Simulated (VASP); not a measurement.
# CaMg (P3m1) in VASP: notebook, part 2 of 2

VASP 6.6.1.

**5. Single point, PBEsol**

The input, INCAR:

```
SYSTEM = CaMg
  ALGO = Normal
  EDIFF = 1E-7
  ENCUT = 520
  GGA = PS
  ISIF = 2
  ISMEAR = 0
  LASPH = .TRUE.
  LCHARG = .FALSE.
  LREAL = .FALSE.
  LWAVE = .FALSE.
  NBANDS = 20
  NELM = 80
  PREC = Accurate
  SIGMA = 0.05
```

The input, KPOINTS:

```
k-points
0
G
  7 7 2
  0 0 0
```

The input, POSCAR:

```
CaMg
1.0
    3.6366940000      0.0000000000      0.0000000000
   -1.8183470000      3.1494690000      0.0000000000
    0.0000000000      0.0000000000     11.3355990000
Ca Mg
2 2
Direct
    0.6666666667      0.3333333333      0.6430200000
    0.3333333333      0.6666666667      0.3569800000
    0.3333333333      0.6666666667      0.8962797658
    0.6666666667      0.3333333333      0.1125420000
```

Potentials or basis: VASP PAW PBE potentials, release 64 (Ca_sv, Mg).

Run with:

```bash
$ cat potpaw_PBE.64/Ca_sv/POTCAR potpaw_PBE.64/Mg/POTCAR > POTCAR
$ mpirun -np 1 vasp_std > vasp.out
```

OUTCAR:

```text
SYSTEM = CaMg
   EDIFF = 1E-7
   ENCUT = 520
   GGA = PS
   ISIF = 2
   ISMEAR = 0
   LASPH = .TRUE.
   LREAL = .FALSE.
   NELM = 80
   PREC = Accurate

 ion  position               nearest neighbor table
   1  0.667  0.333  0.643-
   2  0.333  0.667  0.357-
   3  0.333  0.667  0.896-   4 3.23   4 3.23   4 3.23
   4  0.667  0.333  0.113-   3 3.23   3 3.23   3 3.23

  LATTYP: Found a hexagonal cell.
 ALAT       =     3.6366940000
 C/A-ratio  =     3.1170065450

  Lattice vectors:

 A1 = (   3.6366940000,   0.0000000000,   0.0000000000)
 A2 = (  -1.8183470000,   3.1494690000,   0.0000000000)
 A3 = (   0.0000000000,   0.0000000000,  11.3355990000)

Analysis of symmetry for initial positions (statically):
=====================================================================
 Subroutine PRICEL returns:
 Original cell was already a primitive cell.

 Routine SETGRP: Setting up the symmetry group for a
 hexagonal supercell.

[... 159 lines left out ...]
  free energy    TOTEN  =        -7.36388499 eV

  energy without entropy =       -7.35820503  energy(sigma->0) =       -7.36104501

 E-fermi :   2.0372     XC(G=0):  -8.1037

 val. band max:        2.0107339507   @ k =   0.1429   0.1429   0.0000
 cond. band min:       2.0666846463   @ k =   0.4286   0.0000   0.0000
 fundamental gap:      0.0559506956
 Fermi energy:         2.0371851533

 k-point     1 :       0.0000    0.0000    0.0000
  band No.  band energies     occupation
      1     -39.4260      2.00000
      2     -39.3736      2.00000
      3     -20.5220      2.00000
      4     -20.4230      2.00000
      5     -20.4094      2.00000
      6     -20.4094      2.00000
[... 357 lines left out ...]
     19       4.5496      0.00000
     20       4.5863      0.00000

------------------------ aborting loop because EDIFF is reached ----------------------------------------

  FORCE on cell =-STRESS in cart. coord.  units (eV):
  Direction    XX          YY          ZZ          XY          YZ          ZX
  --------------------------------------------------------------------------------------
  -------------------------------------------------------------------------------------
  Total       -0.3229397     -0.3229396     -0.5577872      0.0000000     -0.0000000      0.0000000
  in kB       -3.9851384     -3.9851374     -6.8832031      0.0000000     -0.0000000      0.0000000
  external PRESSURE =      -4.9511596 kB  Pullay stress =       0.0000000 kB

 VOLUME and BASIS-vectors are now :
 -----------------------------------------------------------------------------
  energy-cutoff  :      520.00
  volume of cell :      129.83
      direct lattice vectors                 reciprocal lattice vectors
     3.636694000  0.000000000  0.000000000     0.274975019  0.158756921  0.000000000
    -1.818347000  3.149469000  0.000000000     0.000000000  0.317513841  0.000000000
     0.000000000  0.000000000 11.335599000     0.000000000  0.000000000  0.088217658

 POSITION                                       TOTAL-FORCE (eV/Angst)
 -----------------------------------------------------------------------------------
      1.81835      1.04982      7.28902        -0.000000      0.000000      0.084835
     -0.00000      2.09965      4.04658         0.000000      0.000000      0.027464
     -0.00000      2.09965     10.15987        -0.000000      0.000000     -0.128880
      1.81835      1.04982      1.27573         0.000000      0.000000      0.016580
 -----------------------------------------------------------------------------------
    total drift:                                0.000000      0.000000      0.000171

  FREE ENERGIE OF THE ION-ELECTRON SYSTEM (eV)
  ---------------------------------------------------
  free  energy   TOTEN  =        -7.3638849880 eV

  energy  without entropy=       -7.3582050262  energy(sigma->0) =       -7.36104501
```

It took 54 s on 1 thread of Intel Xeon 6975P-C, shared host; peak memory 0.25 GiB.

Results:

```yaml
Free_energy: -7.3639 eV
Pressure: -0.5 GPa
Largest_force: 0.129 eV/Å
Band_gap_on_the_k_mesh: none (metal or under the smearing width)
```

Forces in eV/Å, atoms in the order of the input:
```
Ca   0.000  0.000  0.085
Ca   0.000  0.000  0.027
Mg   0.000  0.000 -0.129
Mg   0.000  0.000  0.017
```

Stress tensor (GPa, compression positive):
```
-0.40  0.00  0.00
 0.00 -0.40  0.00
 0.00  0.00 -0.69
```

Caveat: the PAW data sets were made with another functional, which shifts forces and pressure a little.

**6. Single point, PBEsol**

The input, INCAR:

```
SYSTEM = CaMg
PREC     = Accurate       ! precision mode
ENCUT    = 520            ! plane-wave cutoff, eV
EDIFF    = 1E-6           ! SCF threshold, eV
ISMEAR   = 0              ! smearing method
SIGMA    = 0.05           ! smearing width, eV
LREAL    = .FALSE.        ! projectors in reciprocal space
LASPH    = .TRUE.         ! aspherical terms in the spheres
NELM     = 80             ! most SCF steps
ALGO     = Normal         ! electronic algorithm
ISIF     = 2              ! what is computed and relaxed
LWAVE    = .FALSE.        ! write WAVECAR
LCHARG   = .TRUE.         ! write CHGCAR
GGA      = PS             ! functional
LELF     = .TRUE.         ! ELF
LVHAR    = .TRUE.       
NBANDS   = 20             ! bands
```

The input, KPOINTS:

```
regular mesh
0
G
  7 7 2
  0 0 0
```

POSCAR: that of step 5 with these lines changed.

```diff
@@ -10,3 +10,3 @@
     0.3333333333      0.6666666667      0.3569800000
-    0.3333333333      0.6666666667      0.8962797658
+    0.3333333333      0.6666666667      0.9051015317
     0.6666666667      0.3333333333      0.1125420000
```

Potentials or basis: VASP PAW PBE potentials, release 64 (Ca_sv, Mg).

Run with:

```bash
$ cat potpaw_PBE.64/Ca_sv/POTCAR potpaw_PBE.64/Mg/POTCAR > POTCAR
$ mpirun -np 1 vasp_std > vasp.out
```

Wall time 51 s (1 thread of Intel Xeon 6975P-C, shared host); peak memory 0.25 GiB.

Results (log left out):

| Item | Value |
| --- | --- |
| Free energy | -7.3398 eV |
| Pressure | -0.4 GPa |
| Largest force | 0.356 eV/Å |
| Band gap on the k mesh | none (metal or under the smearing width) |

Forces on the atoms (eV/Å):
```
Ca   0.000  0.000  0.178
Ca   0.000  0.000  0.025
Mg   0.000  0.000 -0.356
Mg   0.000  0.000  0.153
```

Stress tensor (GPa, compression positive):
```
-0.24  0.00  0.00
 0.00 -0.24  0.00
 0.00  0.00 -0.72
```

Levels at points of the mesh, in eV from the Fermi level:
```
           k point  band 8  band 9  band 10  band 11  band 12  band 13  band 14  band 15  band 16  band 17
(0.00, 0.00, 0.00)  -22.40   -5.54    -3.77    -3.53    -0.85    -0.34     1.70     2.63     2.63     2.77
(0.00, 0.00, 0.50)  -22.40   -5.50    -4.26    -2.33    -2.24     0.68     1.26     2.63     2.63     2.77
```

Caveat: the PAW data sets were made with another functional, which shifts forces and pressure a little.
